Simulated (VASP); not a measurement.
# Cu3Rh4O8 (a cell with a defect) in VASP: further runs

The runs below take Cu3Rh4O8 (a cell with a defect) through single point, with PBE+D3(BJ).

Everything below comes from runs of VASP 6.6.1. Logs are shortened: lines on timing, memory, paths and dates and some standing lists are left out, and cuts for length are marked.

**1. The crystal as given**

The cell holds a defect, 15 atoms: a = 6.801 Å, b = 6.801 Å, c = 6.801 Å, α = 54.34°, β = 54.34°, γ = 54.34°.

**2. Single point, PBE+D3(BJ)**

The input, INCAR:

```
ALGO     = Fast           # electronic algorithm
EDIFF    = 1E-7           # SCF threshold, eV
ENCUT    = 520            # plane-wave cutoff, eV
GGA      = PE             # functional
ISIF     = 2              # what is computed and relaxed
ISMEAR   = -1             # smearing method
IVDW     = 12             # dispersion correction
LASPH    = True           # aspherical terms in the spheres
LCHARG   = False          # write CHGCAR
LREAL    = Auto         
LWAVE    = False          # write WAVECAR
NBANDS   = 84             # bands
NELECT   = 142.0        
NELM     = 100            # most SCF steps
PREC     = Accurate       # precision mode
SIGMA    = 0.05           # smearing width, eV
```

The input, KPOINTS:

```
k-points
0
Gamma
  2 2 2
```

The input, POSCAR:

```
Cu3Rh4O8
1.0
   -3.1057500000     -1.7931060000      5.7788830000
    3.1057500000     -1.7931060000      5.7788830000
    0.0000000000      3.5862110000      5.7788830000
Rh O Cu
4 8 3
Direct
    0.5086457117      0.5045887206      0.5055019741
   -0.0007789012     -0.0116619408      0.5066886058
    0.0103315710      0.5099854389     -0.0274709011
    0.4876261238      0.0004652126      0.0053258171
    0.0922199471      0.1152739598      0.1065633253
    0.8832155095      0.8928106154      0.8930883043
    0.5994277683      0.6062538168      0.1060771060
    0.3919384649      0.3970580013      0.8898400840
    0.6150308857      0.1205609509      0.6161918905
    0.4068667800      0.9089355234      0.4028689346
    0.1100808148      0.5870992484      0.5961494609
    0.8963351661      0.3851220935      0.3782233396
    0.4817300401      0.5181141663      0.0120814547
    0.5155117383      0.0061017729      0.4943959841
   -0.0054640707      0.4670143967      0.5124095205
```

Potentials or basis: VASP PAW PBE potentials, release 64 (Rh_pv, O, Cu).

On the command line:

```bash
$ cat potpaw_PBE.64/Rh_pv/POTCAR potpaw_PBE.64/O/POTCAR potpaw_PBE.64/Cu/POTCAR > POTCAR
$ mpirun -np 1 vasp_std > vasp.out
```

OUTCAR:

```text
EDIFF = 1E-7
   ENCUT = 520
   GGA = PE
   ISIF = 2
   ISMEAR = -1
   IVDW = 12
   LASPH = True
   LREAL = Auto
   NELECT = 142.0
   NELM = 100
   PREC = Accurate
 IVDW          = 12

 ion  position               nearest neighbor table
   1  0.509  0.505  0.506-  12 2.01   8 2.01   9 2.01   7 2.14  10 2.15  11 2.17   3 3.00   2 3.09
                             4 3.10   4 3.12   2 3.13   3 3.22
   2  0.999  0.988  0.507-   9 1.99   6 2.03  12 2.07   5 2.11  11 2.14  10 2.21   3 2.93   4 3.07
                             1 3.09   1 3.13   4 3.14   3 3.28
   3  0.010  0.510  0.973-   6 2.02  11 2.03   8 2.03   5 2.08  12 2.12   7 2.16   2 2.93   1 3.00
                             4 3.07   4 3.15   1 3.22   2 3.28
   4  0.488  0.000  0.005-   9 2.01   6 2.08   7 2.08   5 2.08   8 2.10  10 2.17   3 3.07   2 3.07
                             1 3.10   1 3.12   2 3.14   3 3.15
   5  0.092  0.115  0.107-   4 2.08   3 2.08   2 2.11
   6  0.883  0.893  0.893-   3 2.02   2 2.03   4 2.08
   7  0.599  0.606  0.106-  13 1.74   4 2.08   1 2.14   3 2.16
   8  0.392  0.397  0.890-  13 1.93   1 2.01   3 2.03   4 2.10
   9  0.615  0.121  0.616-  14 1.94   2 1.99   1 2.01   4 2.01
  10  0.407  0.909  0.403-  14 1.72   1 2.15   4 2.17   2 2.21
  11  0.110  0.587  0.596-  15 1.85   3 2.03   2 2.14   1 2.17
  12  0.896  0.385  0.378-  15 1.82   1 2.01   2 2.07   3 2.12
  13  0.482  0.518  0.012-   7 1.74   8 1.93
  14  0.516  0.006  0.494-  10 1.72   9 1.94
  15  0.995  0.467  0.512-  12 1.82  11 1.85

  LATTYP: Found a trigonal (rhomboedric) cell.
 ALAT       =     6.8012058429
 COS(alpha) =     0.5829470638

  Lattice vectors:

 A1 = (  -3.1057500000,  -1.7931060000,   5.7788830000)
 A2 = (   3.1057500000,  -1.7931060000,   5.7788830000)
 A3 = (   0.0000000000,   3.5862110000,   5.7788830000)

Analysis of symmetry for initial positions (statically):
=====================================================================
 Subroutine PRICEL returns:
 Original cell was already a primitive cell.

 Routine SETGRP: Setting up the symmetry group for a
 trigonal (rhombohedral) supercell.

 Subroutine GETGRP returns: Found  1 space group operations
 (whereof  1 operations were pure point group operations)
 out of a pool of 12 trial point group operations.

The static configuration has the point symmetry C_1 .

Analysis of symmetry for dynamics (positions and initial velocities):
=====================================================================
 Subroutine PRICEL returns:
 Original cell was already a primitive cell.

 Routine SETGRP: Setting up the symmetry group for a
 trigonal (rhombohedral) supercell.

 Subroutine GETGRP returns: Found  1 space group operations
 (whereof  1 operations were pure point group operations)
 out of a pool of 12 trial point group operations.

The dynamic configuration has the point symmetry C_1 .

 Subroutine INISYM returns: Found  1 space group operations
 (whereof  1 operations are pure point group operations),
 and found     1 'primitive' translations

----------------------------------------------------------------------------------------

                                     Primitive cell

  volume of cell :     193.0934

  direct lattice vectors                    reciprocal lattice vectors
    -3.105750000 -1.793106000  5.778883000    -0.160991709 -0.092948603  0.057681269
     3.105750000 -1.793106000  5.778883000     0.160991709 -0.092948603  0.057681269
     0.000000000  3.586211000  5.778883000     0.000000000  0.185897206  0.057681285

  length of vectors
     6.801205843  6.801205843  6.801205633     0.194640443  0.194640443  0.194640442

  position of ions in fractional coordinates (direct lattice)
     0.508645712  0.504588721  0.505501974
     0.999221099  0.988338059  0.506688606
     0.010331571  0.509985439  0.972529099
     0.487626124  0.000465213  0.005325817
     0.092219947  0.115273960  0.106563325
     0.883215509  0.892810615  0.893088304
     0.599427768  0.606253817  0.106077106
     0.391938465  0.397058001  0.889840084
[... 37 lines left out ...]
    -0.080495854 -0.046474301  0.028840634     0.500000000  0.000000000  0.000000000
     0.080495854 -0.046474301  0.028840634     0.000000000  0.500000000  0.000000000
     0.000000000  0.092948603  0.028840642     0.000000000  0.000000000  0.500000000

  Length of vectors
     0.097320221  0.097320221  0.097320221

  Shift w.r.t. Gamma in fractional coordinates (k-lattice)
     0.000000000  0.000000000  0.000000000

 Subroutine IBZKPT returns following result:
 ===========================================

 Found      8 irreducible k-points:

 Following reciprocal coordinates:
            Coordinates               Weight
  0.000000  0.000000  0.000000      1.000000
  0.500000 -0.000000  0.000000      1.000000
 -0.000000  0.500000  0.000000      1.000000
  0.000000  0.000000  0.500000      1.000000
  0.500000  0.500000  0.000000      1.000000
  0.500000  0.000000  0.500000      1.000000
  0.000000  0.500000  0.500000      1.000000
  0.500000  0.500000  0.500000      1.000000
   k-points           NKPTS =      8   k-points in BZ     NKDIM =      8   number of bands    NBANDS=     84
   number of dos      NEDOS =    301   number of ions     NIONS =     15
   total plane-waves  NPLWV = 157464
   dimension x,y,z NGX =    54 NGY =   54 NGZ =   54
   dimension x,y,z NGXF=   108 NGYF=  108 NGZF=  108
   ions per type =               4   8   3
   NGX,Y,Z   is equivalent  to a cutoff of  13.20, 13.20, 13.20 a.u.
   NGXF,Y,Z  is equivalent  to a cutoff of  26.40, 26.40, 26.40 a.u.
 SYSTEM =  unknown system
   PREC   = accura    normal or accurate (medium, high low for compatibility)
   ISTART =      0    job   : 0-new  1-cont  2-samecut
   ICHARG =      2    charge: 1-file 2-atom 10-const
   ISPIN  =      1    spin polarized calculation?
   LNONCOLLINEAR =      F non collinear calculations
   LSORBIT =      F    spin-orbit coupling
   LASPH  =      T    aspherical Exc in radial PAW
   ENCUT  =  520.0 eV  38.22 Ry    6.18 a.u.  12.65 12.65 12.65*2*pi/ulx,y,z
   NELM   =    100;   NELMIN=  2; NELMDL= -5     # of ELM steps
   EDIFF  = 0.1E-06   stopping-criterion for ELM
   LREAL  =      T    real-space projection
   EDIFFG = 0.1E-05   stopping-criterion for IOM
   NSW    =      0    number of steps for IOM
   IBRION =     -1    ionic relax: 0-MD 1-quasi-New 2-CG
   NFREE  =      0    steps in history (QN), initial steepest desc. (CG)
   ISIF   =      2    stress and relaxation
   ISYM   =      2    0-nonsym 1-usesym 2-fastsym
   POTIM  = 0.5000    time-step for ionic-motion
   TEBEG  =    0.0;   TEEND  =   0.0 temperature during run
   PSTRESS=    0.0 pullay stress
   NELECT =     142.0000    total number of electrons
   NUPDOWN=      -1.0000    fix difference up-down
   EMIN   =  10.00;   EMAX   =-10.00  energy-range for DOS
   EFERMI =   0.00;   METHOD = LEGACY
   ISMEAR =    -1;   SIGMA  =   0.05  broadening in eV -4-tet -1-fermi 0-gaus
   EFERMI_NEDOS =   21; number of points for ismear=-14 and -15
   IALGO  =     68    algorithm
   IMIX   =      4    mixing-type and parameters
     AMIX     =   0.40;   BMIX     =  1.00
     AMIX_MAG =   1.60;   BMIX_MAG =  1.00
  volume/ion in A,a.u.               =      12.87        86.87
  Fermi-wavevector in a.u.,A,eV,Ry     =   1.477685  2.792419 29.709029  2.183552
  Thomas-Fermi vector in A             =   2.592058
   LORBIT       =      0    0 simple, 1 ext, 2 COOP (PROOUT), +10 PAW based schemes
   GGA     = PE    functional components
   LHFCALC =     F    Hartree Fock is set to
   AEXX    =    0.0000 exact exchange contribution
   IVDW    =    12    specifies the selected vdW correction
   LEPSILON=     F    determine dielectric tensor
   LRPA    =     F    only Hartree local field effects (RPA)
 non-spin polarized calculation
 RMM-DIIS sequential band-by-band and
  energy-cutoff  :      520.00
  volume of cell :      193.09
 maximum number of plane-waves:      5242
 NGX is ok and might be reduce to    54
   NGX = 25   NGY = 25   NGZ = 25

 number of electron     142.0000004 magnetization

 Free energy of the ion-electron system (eV)
  ---------------------------------------------------
  ext. energy  EPLUGINS =         0.00000000
  ---------------------------------------------------
  free energy    TOTEN  =       -82.96450532 eV

  energy without entropy =      -82.95383767  energy(sigma->0) =      -82.95917150

 E-fermi :   5.5809     XC(G=0): -11.0156

 val. band max:        5.4199614890   @ k =   0.5000   0.5000   0.0000
 cond. band min:       5.7026010002   @ k =  -0.0000   0.5000   0.0000
 fundamental gap:      0.2826395112
 Fermi energy:         5.5809298569

 k-point     1 :       0.0000    0.0000    0.0000
  band No.  band energies     occupation
      1     -41.8465      2.00000
      2     -41.8243      2.00000
      3     -41.6174      2.00000
      4     -41.6145      2.00000
      5     -41.5997      2.00000
      6     -41.5923      2.00000
[... 677 lines left out ...]
     82       9.5567      0.00000
     83       9.6568      0.00000
 [bands above 83 left out]

------------------------ aborting loop because EDIFF is reached ----------------------------------------

 Edisp (eV)   -3.50480

 E8    (eV) :    -1.3658

  FORCE on cell =-STRESS in cart. coord.  units (eV):
  Direction    XX          YY          ZZ          XY          YZ          ZX
  --------------------------------------------------------------------------------------
  -------------------------------------------------------------------------------------
  Total       6.19634     6.82379     8.32730     0.28221     0.69187    -0.64227
  in kB      51.41367    56.61987    69.09512     2.34158     5.74077    -5.32918
  external pressure =       59.04 kB  Pullay stress =        0.00 kB

 VOLUME and BASIS-vectors are now :
 -----------------------------------------------------------------------------
  energy-cutoff  :      520.00
  volume of cell :      193.09
      direct lattice vectors                 reciprocal lattice vectors
    -3.105750000 -1.793106000  5.778883000    -0.160991709 -0.092948603  0.057681269
     3.105750000 -1.793106000  5.778883000     0.160991709 -0.092948603  0.057681269
     0.000000000  3.586211000  5.778883000     0.000000000  0.185897206  0.057681285

 POSITION                                       TOTAL-FORCE (eV/Angst)
 -----------------------------------------------------------------------------------
     -0.01260     -0.00400      8.77660         0.540466     -0.975153     -1.465681
     -0.03380     -1.74681     14.41397         0.635050     -1.830059      0.434414
      1.55180      2.55471      8.62698         0.106188      3.408698     -0.398533
     -1.51300     -0.85610      2.85140        -0.270809     -0.171134      1.252991
      0.07160      0.01010      1.81490        -0.694909     -0.172991      0.549325
      0.02980      0.01820     15.42450        -0.132560     -0.197655      0.039798
      0.02120     -1.78150      7.58050        -0.085120     -0.142124      2.479913
      0.01590      1.77640      9.70180         0.004086      0.381141      0.860925
     -1.53570      0.89080      7.81180        -0.021935      0.150908     -2.771169
      1.55930     -0.91460      9.93200        -0.196757      0.294935     -3.840340
      1.48150      0.88780      7.47400         0.351821     -0.352373      1.199398
     -1.58770     -0.94140      9.59110        -0.265138     -0.018130      0.912012
      0.11300     -1.74950      5.84780        -0.188052     -0.020672     -2.478209
     -1.58210      0.83770      5.87140         0.199315      0.053897      2.572777
     -1.63835     -0.78311     11.40728         0.018354     -0.409289      0.652381
 -----------------------------------------------------------------------------------
    total drift:                               -0.002439      0.002042      0.008476

  FREE ENERGIE OF THE ION-ELECTRON SYSTEM (eV)
  ---------------------------------------------------
  free  energy   TOTEN  =       -86.4693018302 eV

  energy  without entropy=      -86.4586341749  energy(sigma->0) =      -86.46396800
```

Run time: 7.5 min. Hardware: 1 thread of Intel Xeon Platinum 8559C (Emerald Rapids), shared host; peak memory 0.43 GiB.

What came out:

| Quantity | Value |
| --- | --- |
| Free energy | -86.4693 eV |
| Largest force | 3.857 eV/Å |
| Band gap on the k mesh | 0.28 eV, indirect (least direct gap 0.34 eV) |
| Dispersion energy per atom | -0.234 eV |

Forces in eV/Å, atoms in the order of the input:
```
Rh   0.540 -0.975 -1.466
Rh   0.635 -1.830  0.434
Rh   0.106  3.409 -0.399
Rh  -0.271 -0.171  1.253
O   -0.695 -0.173  0.549
O   -0.133 -0.198  0.040
O   -0.085 -0.142  2.480
O    0.004  0.381  0.861
O   -0.022  0.151 -2.771
O   -0.197  0.295 -3.840
O    0.352 -0.352  1.199
O   -0.265 -0.018  0.912
Cu  -0.188 -0.021 -2.478
Cu   0.199  0.054  2.573
Cu   0.018 -0.409  0.652
```

Levels at points of the mesh, in eV from the valence-band top:
| k point | band 68 | band 69 | band 70 | band 71 | band 72 | band 73 | band 74 | band 75 |
| --- | --- | --- | --- | --- | --- | --- | --- | --- |
| (0.00, 0.00, 0.00) | -0.98 | -0.77 | -0.72 | -0.65 | 0.83 | 0.97 | 1.24 | 1.75 |
| (0.50, 0.00, 0.00) | -0.80 | -0.58 | -0.48 | -0.22 | 0.37 | 0.71 | 1.03 | 1.32 |
| (0.00, 0.50, 0.00) | -0.85 | -0.78 | -0.59 | -0.05 | 0.28 | 0.80 | 0.98 | 1.27 |
| (0.00, 0.00, 0.50) | -0.95 | -0.81 | -0.45 | -0.04 | 0.45 | 0.55 | 1.07 | 1.33 |
| (0.50, 0.50, 0.00) | -0.82 | -0.66 | -0.42 | 0.00 | 0.65 | 0.79 | 1.09 | 1.16 |
| (0.50, 0.00, 0.50) | -0.74 | -0.64 | -0.57 | -0.01 | 0.60 | 0.95 | 1.03 | 1.14 |
| (0.00, 0.50, 0.50) | -0.77 | -0.59 | -0.44 | -0.19 | 0.57 | 0.93 | 1.07 | 1.22 |
| (0.50, 0.50, 0.50) | -0.95 | -0.78 | -0.72 | -0.54 | 0.98 | 1.17 | 1.51 | 1.63 |

Caveat: the k mesh is coarse (spacing up to 0.61 Å⁻¹), so the values aren't converged; the cell carries a net charge on a neutralising background, which shifts energy and pressure; the cell is charged against a uniform background, so pressure and absolute levels hang on convention. A hybrid or GW would open this gap; PBE tends to underestimate it.

(Part 1 of 2 ends here.)
